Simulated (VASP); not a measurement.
# MgS (P6_3mc) in VASP: a series of runs

The runs below take MgS through single point, with LDA.

Program: VASP 6.6.1. These are calculated values, not measurements. Logs are shortened: lines on timing, memory, paths and dates and some standing lists are left out, and cuts for length are marked.

## (1) The undisturbed crystal

It takes space group P6_3mc (No. 186, hexagonal). Conventional cell: a = 3.984 Å, b = 3.984 Å, c = 6.356 Å, α = 90.00°, β = 90.00°, γ = 120.00°. Around Mg (site symmetry 3m) lie 4 S at 2.42 to 2.43 Å. S (site symmetry 3m) is surrounded by 4 Mg at 2.42 to 2.43 Å.

The cell comes from a database or a generator and needn't be the stable form of this composition.

## (2) Single point, LDA (the given cell, ions relaxed)

The input, INCAR:

```
SYSTEM = MgS
ALGO = Normal ; EDIFF = 1E-7
ENCUT = 520 ; GGA = CA
ISIF = 2 ; ISMEAR = 0
LASPH = .TRUE. ; LCHARG = .FALSE.
LREAL = .FALSE. ; LWAVE = .FALSE.
NBANDS = 16 ; NELM = 80
PREC = Accurate ; SIGMA = 0.02
```

The input, KPOINTS:

```
k-points
0
G
  6 6 4
  0 0 0
```

The input, POSCAR:

```
MgS
1.0
    3.9840645695      0.0000000000      0.0000000000
   -1.9920322847      3.4503011275      0.0000000000
    0.0000000000      0.0000000000      6.3562908600
Mg S
2 2
Direct
    0.6666666667      0.3333333333      0.4965391840
    0.3333333333      0.6666666667      0.9965391840
    0.3333333333      0.6666666667      0.3784598155
    0.6666666667      0.3333333333      0.8784598155
```

Potentials or basis: VASP PAW LDA potentials, release 64 (Mg, S).

The run is started by

```
> cat potpaw_LDA.64/Mg/POTCAR potpaw_LDA.64/S/POTCAR > POTCAR
> mpirun -np 1 vasp_std > vasp.out
```

OUTCAR:

```text
SYSTEM = MgS
   EDIFF = 1E-7
   ENCUT = 520
   GGA = CA
   ISIF = 2
   ISMEAR = 0
   LASPH = .TRUE.
   LREAL = .FALSE.
   NELM = 80
   PREC = Accurate

 ion  position               nearest neighbor table
   1  0.667  0.333  0.497-   3 2.42   3 2.42   3 2.42   4 2.43
   2  0.333  0.667  0.997-   4 2.42   4 2.42   4 2.42   3 2.43
   3  0.333  0.667  0.378-   1 2.42   1 2.42   1 2.42   2 2.43
   4  0.667  0.333  0.878-   2 2.42   2 2.42   2 2.42   1 2.43

  LATTYP: Found a hexagonal cell.
 ALAT       =     3.9840645695
 C/A-ratio  =     1.5954286757

  Lattice vectors:

 A1 = (   3.9840645695,   0.0000000000,   0.0000000000)
 A2 = (  -1.9920322847,   3.4503011275,   0.0000000000)
 A3 = (   0.0000000000,   0.0000000000,   6.3562908600)

Analysis of symmetry for initial positions (statically):
=====================================================================
 Subroutine PRICEL returns:
 Original cell was already a primitive cell.

 Routine SETGRP: Setting up the symmetry group for a
 hexagonal supercell.

 Subroutine GETGRP returns: Found 12 space group operations
 (whereof  6 operations were pure point group operations)
 out of a pool of 24 trial point group operations.

The static configuration has the point symmetry C_3v.
 The point group associated with its full space group is C_6v.

Analysis of symmetry for dynamics (positions and initial velocities):
=====================================================================
 Subroutine PRICEL returns:
 Original cell was already a primitive cell.

 Routine SETGRP: Setting up the symmetry group for a
 hexagonal supercell.

 Subroutine GETGRP returns: Found 12 space group operations
 (whereof  6 operations were pure point group operations)
 out of a pool of 24 trial point group operations.

The dynamic configuration has the point symmetry C_3v.
 The point group associated with its full space group is C_6v.

 Subroutine INISYM returns: Found 12 space group operations
 (whereof  6 operations are pure point group operations),
 and found     1 'primitive' translations

----------------------------------------------------------------------------------------

                                     Primitive cell

  volume of cell :      87.3750

  direct lattice vectors                    reciprocal lattice vectors
     3.984064570  0.000000000  0.000000000     0.250999948  0.144914888  0.000000000
    -1.992032285  3.450301127  0.000000000     0.000000000  0.289829775  0.000000000
     0.000000000  0.000000000  6.356290860     0.000000000  0.000000000  0.157324456

  length of vectors
     3.984064570  3.984064569  6.356290860     0.289829775  0.289829775  0.157324456

  position of ions in fractional coordinates (direct lattice)
     0.666666667  0.333333333  0.496539184
     0.333333333  0.666666667  0.996539184
     0.333333333  0.666666667  0.378459816
     0.666666667  0.333333333  0.878459816

  ion indices of the primitive-cell ions
   primitive index   ion index
                 1           1
                 2           2
                 3           3
                 4           4

----------------------------------------------------------------------------------------

 KPOINTS: k-points

Automatic generation of k-mesh.
 Grid dimensions read from file:
 generate k-points for:    6    6    4

 Generating k-lattice:

  Cartesian coordinates                     Fractional coordinates (reciprocal lattice)
     0.041833325  0.024152481  0.000000000     0.166666667  0.000000000  0.000000000
     0.000000000  0.048304963  0.000000000     0.000000000  0.166666667  0.000000000
     0.000000000  0.000000000  0.039331114     0.000000000  0.000000000  0.250000000

  Length of vectors
     0.048304963  0.048304963  0.039331114

  Shift w.r.t. Gamma in fractional coordinates (k-lattice)
     0.000000000  0.000000000  0.000000000

 Subroutine IBZKPT returns following result:
 ===========================================

 Found     21 irreducible k-points:

 Following reciprocal coordinates:
            Coordinates               Weight
  0.000000  0.000000  0.000000      1.000000
  0.166667 -0.000000  0.000000      6.000000
  0.333333 -0.000000  0.000000      6.000000
  0.500000 -0.000000  0.000000      3.000000
  0.166667  0.166667  0.000000      6.000000
  0.333333  0.166667  0.000000     12.000000
[... 13 lines left out ...]
  0.333333  0.166667  0.500000     12.000000
  0.333333  0.333333  0.500000      2.000000
   k-points           NKPTS =     21   k-points in BZ     NKDIM =     21   number of bands    NBANDS=     16
   number of dos      NEDOS =    301   number of ions     NIONS =      4
   total plane-waves  NPLWV =  43200
   dimension x,y,z NGX =    30 NGY =   30 NGZ =   48
   dimension x,y,z NGXF=    60 NGYF=   60 NGZF=   96
   ions per type =               2   2
   NGX,Y,Z   is equivalent  to a cutoff of  12.52, 12.52, 12.55 a.u.
   NGXF,Y,Z  is equivalent  to a cutoff of  25.04, 25.04, 25.11 a.u.
 SYSTEM =  MgS
   PREC   = accura    normal or accurate (medium, high low for compatibility)
   ISTART =      0    job   : 0-new  1-cont  2-samecut
   ICHARG =      2    charge: 1-file 2-atom 10-const
   ISPIN  =      1    spin polarized calculation?
   LNONCOLLINEAR =      F non collinear calculations
   LSORBIT =      F    spin-orbit coupling
   LASPH  =      T    aspherical Exc in radial PAW
   ENCUT  =  520.0 eV  38.22 Ry    6.18 a.u.   7.41  7.41 11.82*2*pi/ulx,y,z
   NELM   =     80;   NELMIN=  2; NELMDL= -5     # of ELM steps
   EDIFF  = 0.1E-06   stopping-criterion for ELM
   LREAL  =      F    real-space projection
   EDIFFG = 0.1E-05   stopping-criterion for IOM
   NSW    =      0    number of steps for IOM
   IBRION =     -1    ionic relax: 0-MD 1-quasi-New 2-CG
   NFREE  =      0    steps in history (QN), initial steepest desc. (CG)
   ISIF   =      2    stress and relaxation
   ISYM   =      2    0-nonsym 1-usesym 2-fastsym
   POTIM  = 0.5000    time-step for ionic-motion
   TEBEG  =    0.0;   TEEND  =   0.0 temperature during run
   PSTRESS=    0.0 pullay stress
   NELECT =      16.0000    total number of electrons
   NUPDOWN=      -1.0000    fix difference up-down
   EMIN   =  10.00;   EMAX   =-10.00  energy-range for DOS
   EFERMI =   0.00;   METHOD = LEGACY
   ISMEAR =     0;   SIGMA  =   0.02  broadening in eV -4-tet -1-fermi 0-gaus
   EFERMI_NEDOS =   21; number of points for ismear=-14 and -15
   IALGO  =     38    algorithm
   IMIX   =      4    mixing-type and parameters
     AMIX     =   0.40;   BMIX     =  1.00
     AMIX_MAG =   1.60;   BMIX_MAG =  1.00
  volume/ion in A,a.u.               =      21.84       147.41
  Fermi-wavevector in a.u.,A,eV,Ry     =   0.929649  1.756782 11.758804  0.864248
  Thomas-Fermi vector in A             =   2.055954
   LORBIT       =      0    0 simple, 1 ext, 2 COOP (PROOUT), +10 PAW based schemes
   GGA     = CA    functional components
   LHFCALC =     F    Hartree Fock is set to
   AEXX    =    0.0000 exact exchange contribution
   IVDW    =     0    specifies the selected vdW correction
   LEPSILON=     F    determine dielectric tensor
   LRPA    =     F    only Hartree local field effects (RPA)
 non-spin polarized calculation
 Gauss-broadening in eV      SIGMA  =   0.02
  energy-cutoff  :      520.00
  volume of cell :       87.37
 maximum number of plane-waves:      2388
 NGX is ok and might be reduce to    30
   NGX = 15   NGY = 15   NGZ = 23

 number of electron      16.0000002 magnetization

 Free energy of the ion-electron system (eV)
  ---------------------------------------------------
  ext. energy  EPLUGINS =         0.00000000
  ---------------------------------------------------
  free energy    TOTEN  =       -18.82252051 eV

  energy without entropy =      -18.82252051  energy(sigma->0) =      -18.82252051

 E-fermi :   1.3665     XC(G=0):  -8.8990

 val. band max:        1.2575505368   @ k =   0.0000   0.0000   0.0000
 cond. band min:       4.6185597203   @ k =   0.0000   0.0000   0.0000
 fundamental gap:      3.3610091835
 Fermi energy:         1.3664528976

 k-point     1 :       0.0000    0.0000    0.0000
  band No.  band energies     occupation
      1     -10.2412      2.00000
      2      -9.4286      2.00000
      3      -2.1749      2.00000
      4       0.6690      2.00000
      5       0.6690      2.00000
      6       1.1123      2.00000
[... 8 lines left out ...]
     15       9.7042      0.00000
     16      10.3583      0.00000

 k-point     2 :       0.1667   -0.0000    0.0000
  band No.  band energies     occupation
      1     -10.0950      2.00000
      2      -9.3578      2.00000
      3      -1.9497      2.00000
      4      -0.1533      2.00000
      5       0.2743      2.00000
      6       0.4466      2.00000
[... 8 lines left out ...]
     15       9.8576      0.00000
     16       9.8801      0.00000

 k-point     3 :       0.3333   -0.0000    0.0000
  band No.  band energies     occupation
      1      -9.7444      2.00000
      2      -9.2392      2.00000
      3      -1.4956      2.00000
      4      -1.2472      2.00000
      5      -0.8360      2.00000
      6       0.0982      2.00000
[... 8 lines left out ...]
     15       9.8789      0.00000
     16      11.3444      0.00000

 k-point     4 :       0.5000   -0.0000    0.0000
  band No.  band energies     occupation
      1      -9.4990      2.00000
      2      -9.2289      2.00000
      3      -1.9389      2.00000
      4      -1.3227      2.00000
      5      -0.7518      2.00000
      6      -0.0491      2.00000
[... 8 lines left out ...]
     15      10.2776      0.00000
     16      12.2924      0.00000
[... 267 lines left out ...]
 k-point    19 :       0.1667    0.1667    0.5000
  band No.  band energies     occupation
      1      -9.5682      2.00000
      2      -9.5682      2.00000
      3      -1.3496      2.00000
      4      -1.3496      2.00000
      5       0.1609      2.00000
      6       0.1609      2.00000
[... 8 lines left out ...]
     15      10.1087      0.00000
     16      10.1087      0.00000

 k-point    20 :       0.3333    0.1667    0.5000
  band No.  band energies     occupation
      1      -9.3629      2.00000
      2      -9.3629      2.00000
      3      -1.8285      2.00000
      4      -1.8285      2.00000
      5      -0.2782      2.00000
      6      -0.2782      2.00000
[... 8 lines left out ...]
     15      10.6173      0.00000
     16      10.6173      0.00000

 k-point    21 :       0.3333    0.3333    0.5000
  band No.  band energies     occupation
      1      -9.2920      2.00000
      2      -9.2920      2.00000
      3      -1.7027      2.00000
      4      -1.7027      2.00000
      5      -0.8830      2.00000
      6      -0.8830      2.00000
[... 8 lines left out ...]
     15      10.4646      0.00000
     16      10.4646      0.00000

------------------------ aborting loop because EDIFF is reached ----------------------------------------

  FORCE on cell =-STRESS in cart. coord.  units (eV):
  Direction    XX          YY          ZZ          XY          YZ          ZX
  --------------------------------------------------------------------------------------
  -------------------------------------------------------------------------------------
  Total       -0.1446630     -0.1446630     -0.1307251     -0.0000000      0.0000000      0.0000000
  in kB       -2.6526567     -2.6526567     -2.3970787     -0.0000000      0.0000000      0.0000000
  external PRESSURE =      -2.5674640 kB  Pullay stress =       0.0000000 kB

 VOLUME and BASIS-vectors are now :
 -----------------------------------------------------------------------------
  energy-cutoff  :      520.00
  volume of cell :       87.37
      direct lattice vectors                 reciprocal lattice vectors
     3.984064570  0.000000000  0.000000000     0.250999948  0.144914888  0.000000000
    -1.992032285  3.450301127  0.000000000     0.000000000  0.289829775  0.000000000
     0.000000000  0.000000000  6.356290860     0.000000000  0.000000000  0.157324456

 POSITION                                       TOTAL-FORCE (eV/Angst)
 -----------------------------------------------------------------------------------
      1.99203      1.15010      3.15615        -0.000000      0.000000      0.002378
     -0.00000      2.30020      6.33429        -0.000000     -0.000000      0.002378
     -0.00000      2.30020      2.40560        -0.000000      0.000000     -0.002378
      1.99203      1.15010      5.58375         0.000000     -0.000000     -0.002378
 -----------------------------------------------------------------------------------
    total drift:                               -0.000000      0.000000      0.000283

  FREE ENERGIE OF THE ION-ELECTRON SYSTEM (eV)
  ---------------------------------------------------
  free  energy   TOTEN  =       -18.8225205071 eV

  energy  without entropy=      -18.8225205071  energy(sigma->0) =      -18.82252051
```

It took 13 s on 1 thread of Intel Xeon 6975P-C (Granite Rapids), shared host; peak memory 0.17 GiB.

Results:

* Free energy: -18.8225 eV
* Pressure: -0.3 GPa
* Band gap on the k mesh: 3.36 eV, direct

Forces on the atoms (eV/Å):
```
Mg   0.000  0.000  0.002
Mg   0.000  0.000  0.002
S    0.000  0.000 -0.002
S    0.000  0.000 -0.002
```

Levels at points of the mesh, in eV from the valence-band top:
| k point | band 5 | band 6 | band 7 | band 8 | band 9 | band 10 | band 11 | band 12 |
| --- | --- | --- | --- | --- | --- | --- | --- | --- |
| (0.00, 0.00, 0.00) | -0.59 | -0.15 | -0.15 | 0.00 | 3.36 | 4.57 | 7.38 | 7.38 |
| (0.50, 0.00, 0.00) | -2.01 | -1.31 | -1.01 | -0.48 | 4.52 | 5.02 | 5.71 | 7.36 |
| (0.00, 0.00, 0.50) | -0.37 | -0.37 | -0.37 | -0.37 | 4.84 | 4.84 | 7.52 | 7.52 |
| (0.50, 0.00, 0.50) | -0.93 | -0.93 | -0.86 | -0.86 | 4.45 | 4.45 | 6.16 | 6.16 |

## (3) Single point, LDA (strain xx of -0.005, ions relaxed)

The input, INCAR:

```
SYSTEM = MgS
PREC     = Accurate       ! precision mode
ENCUT    = 520            ! plane-wave cutoff, eV
EDIFF    = 1E-7           ! SCF threshold, eV
ISMEAR   = 0              ! smearing method
SIGMA    = 0.01           ! smearing width, eV
LREAL    = .False.        ! projectors in reciprocal space
LASPH    = .True.         ! aspherical terms in the spheres
NELM     = 100            ! most SCF steps
ALGO     = Normal         ! electronic algorithm
ISIF     = 2              ! what is computed and relaxed
LWAVE    = .False.        ! write WAVECAR
LCHARG   = .False.        ! write CHGCAR
NBANDS   = 16             ! bands
```

The input, KPOINTS:

```
regular mesh
0
Gamma
  6 6 4
  0 0 0
```

The input, POSCAR:

```
MgS
1.0
    3.9641442466      0.0000000000      0.0000000000
   -1.9820721233      3.4503011275      0.0000000000
    0.0000000000      0.0000000000      6.3562908600
Mg S
2 2
Direct
    0.6666159129      0.3332318257      0.4968216391
    0.3333840871      0.6667681743      0.9968216391
    0.3340132125      0.6680264251      0.3781773604
    0.6659867875      0.3319735749      0.8781773604
```

Potentials or basis: VASP PAW LDA potentials, release 64 (Mg, S).

The run is started by

```
> cat potpaw_LDA.64/Mg/POTCAR potpaw_LDA.64/S/POTCAR > POTCAR
> mpirun -np 1 vasp_std > vasp.out
```

Run time: 24 s. Hardware: 1 thread of Intel Xeon 6975P-C (Granite Rapids), shared host; peak memory 0.19 GiB.

The run converged. Its results:

| Item | Value |
| --- | --- |
| Free energy | -18.8226 eV |
| Pressure | 0.1 GPa |
| Band gap on the k mesh | 3.40 eV, direct |

Forces in eV/Å, atoms in the order of the input:
```
Mg   0.000  0.000  0.002
Mg   0.000  0.000  0.002
S    0.000  0.000 -0.002
S    0.000  0.000 -0.002
```

Stress tensor (GPa, compression positive):
```
0.18 0.00 0.00
0.00 0.00 0.00
0.00 0.00 0.00
```

Levels at points of the mesh, in eV from the valence-band top:
| k point | band 4 | band 5 | band 6 | band 7 | band 8 | band 9 | band 10 | band 11 | band 12 | band 13 |
| --- | --- | --- | --- | --- | --- | --- | --- | --- | --- | --- |
| (0.00, 0.00, 0.00) | -0.59 | -0.56 | -0.14 | -0.12 | 0.00 | 3.40 | 4.61 | 7.38 | 7.44 | 8.14 |
| (0.50, 0.00, 0.00) | -2.58 | -2.01 | -1.31 | -1.00 | -0.48 | 4.52 | 5.01 | 5.72 | 7.36 | 8.30 |
| (0.00, 0.50, 0.00) | -2.60 | -2.01 | -1.27 | -1.02 | -0.45 | 4.56 | 5.04 | 5.76 | 7.42 | 8.27 |
| (0.00, 0.00, 0.50) | -2.04 | -0.37 | -0.37 | -0.35 | -0.35 | 4.88 | 4.88 | 7.53 | 7.53 | 7.58 |
| (0.50, 0.00, 0.50) | -3.30 | -0.93 | -0.93 | -0.86 | -0.86 | 4.46 | 4.46 | 6.17 | 6.17 | 9.18 |
| (0.00, 0.50, 0.50) | -3.32 | -0.90 | -0.90 | -0.86 | -0.86 | 4.46 | 4.46 | 6.18 | 6.18 | 9.22 |
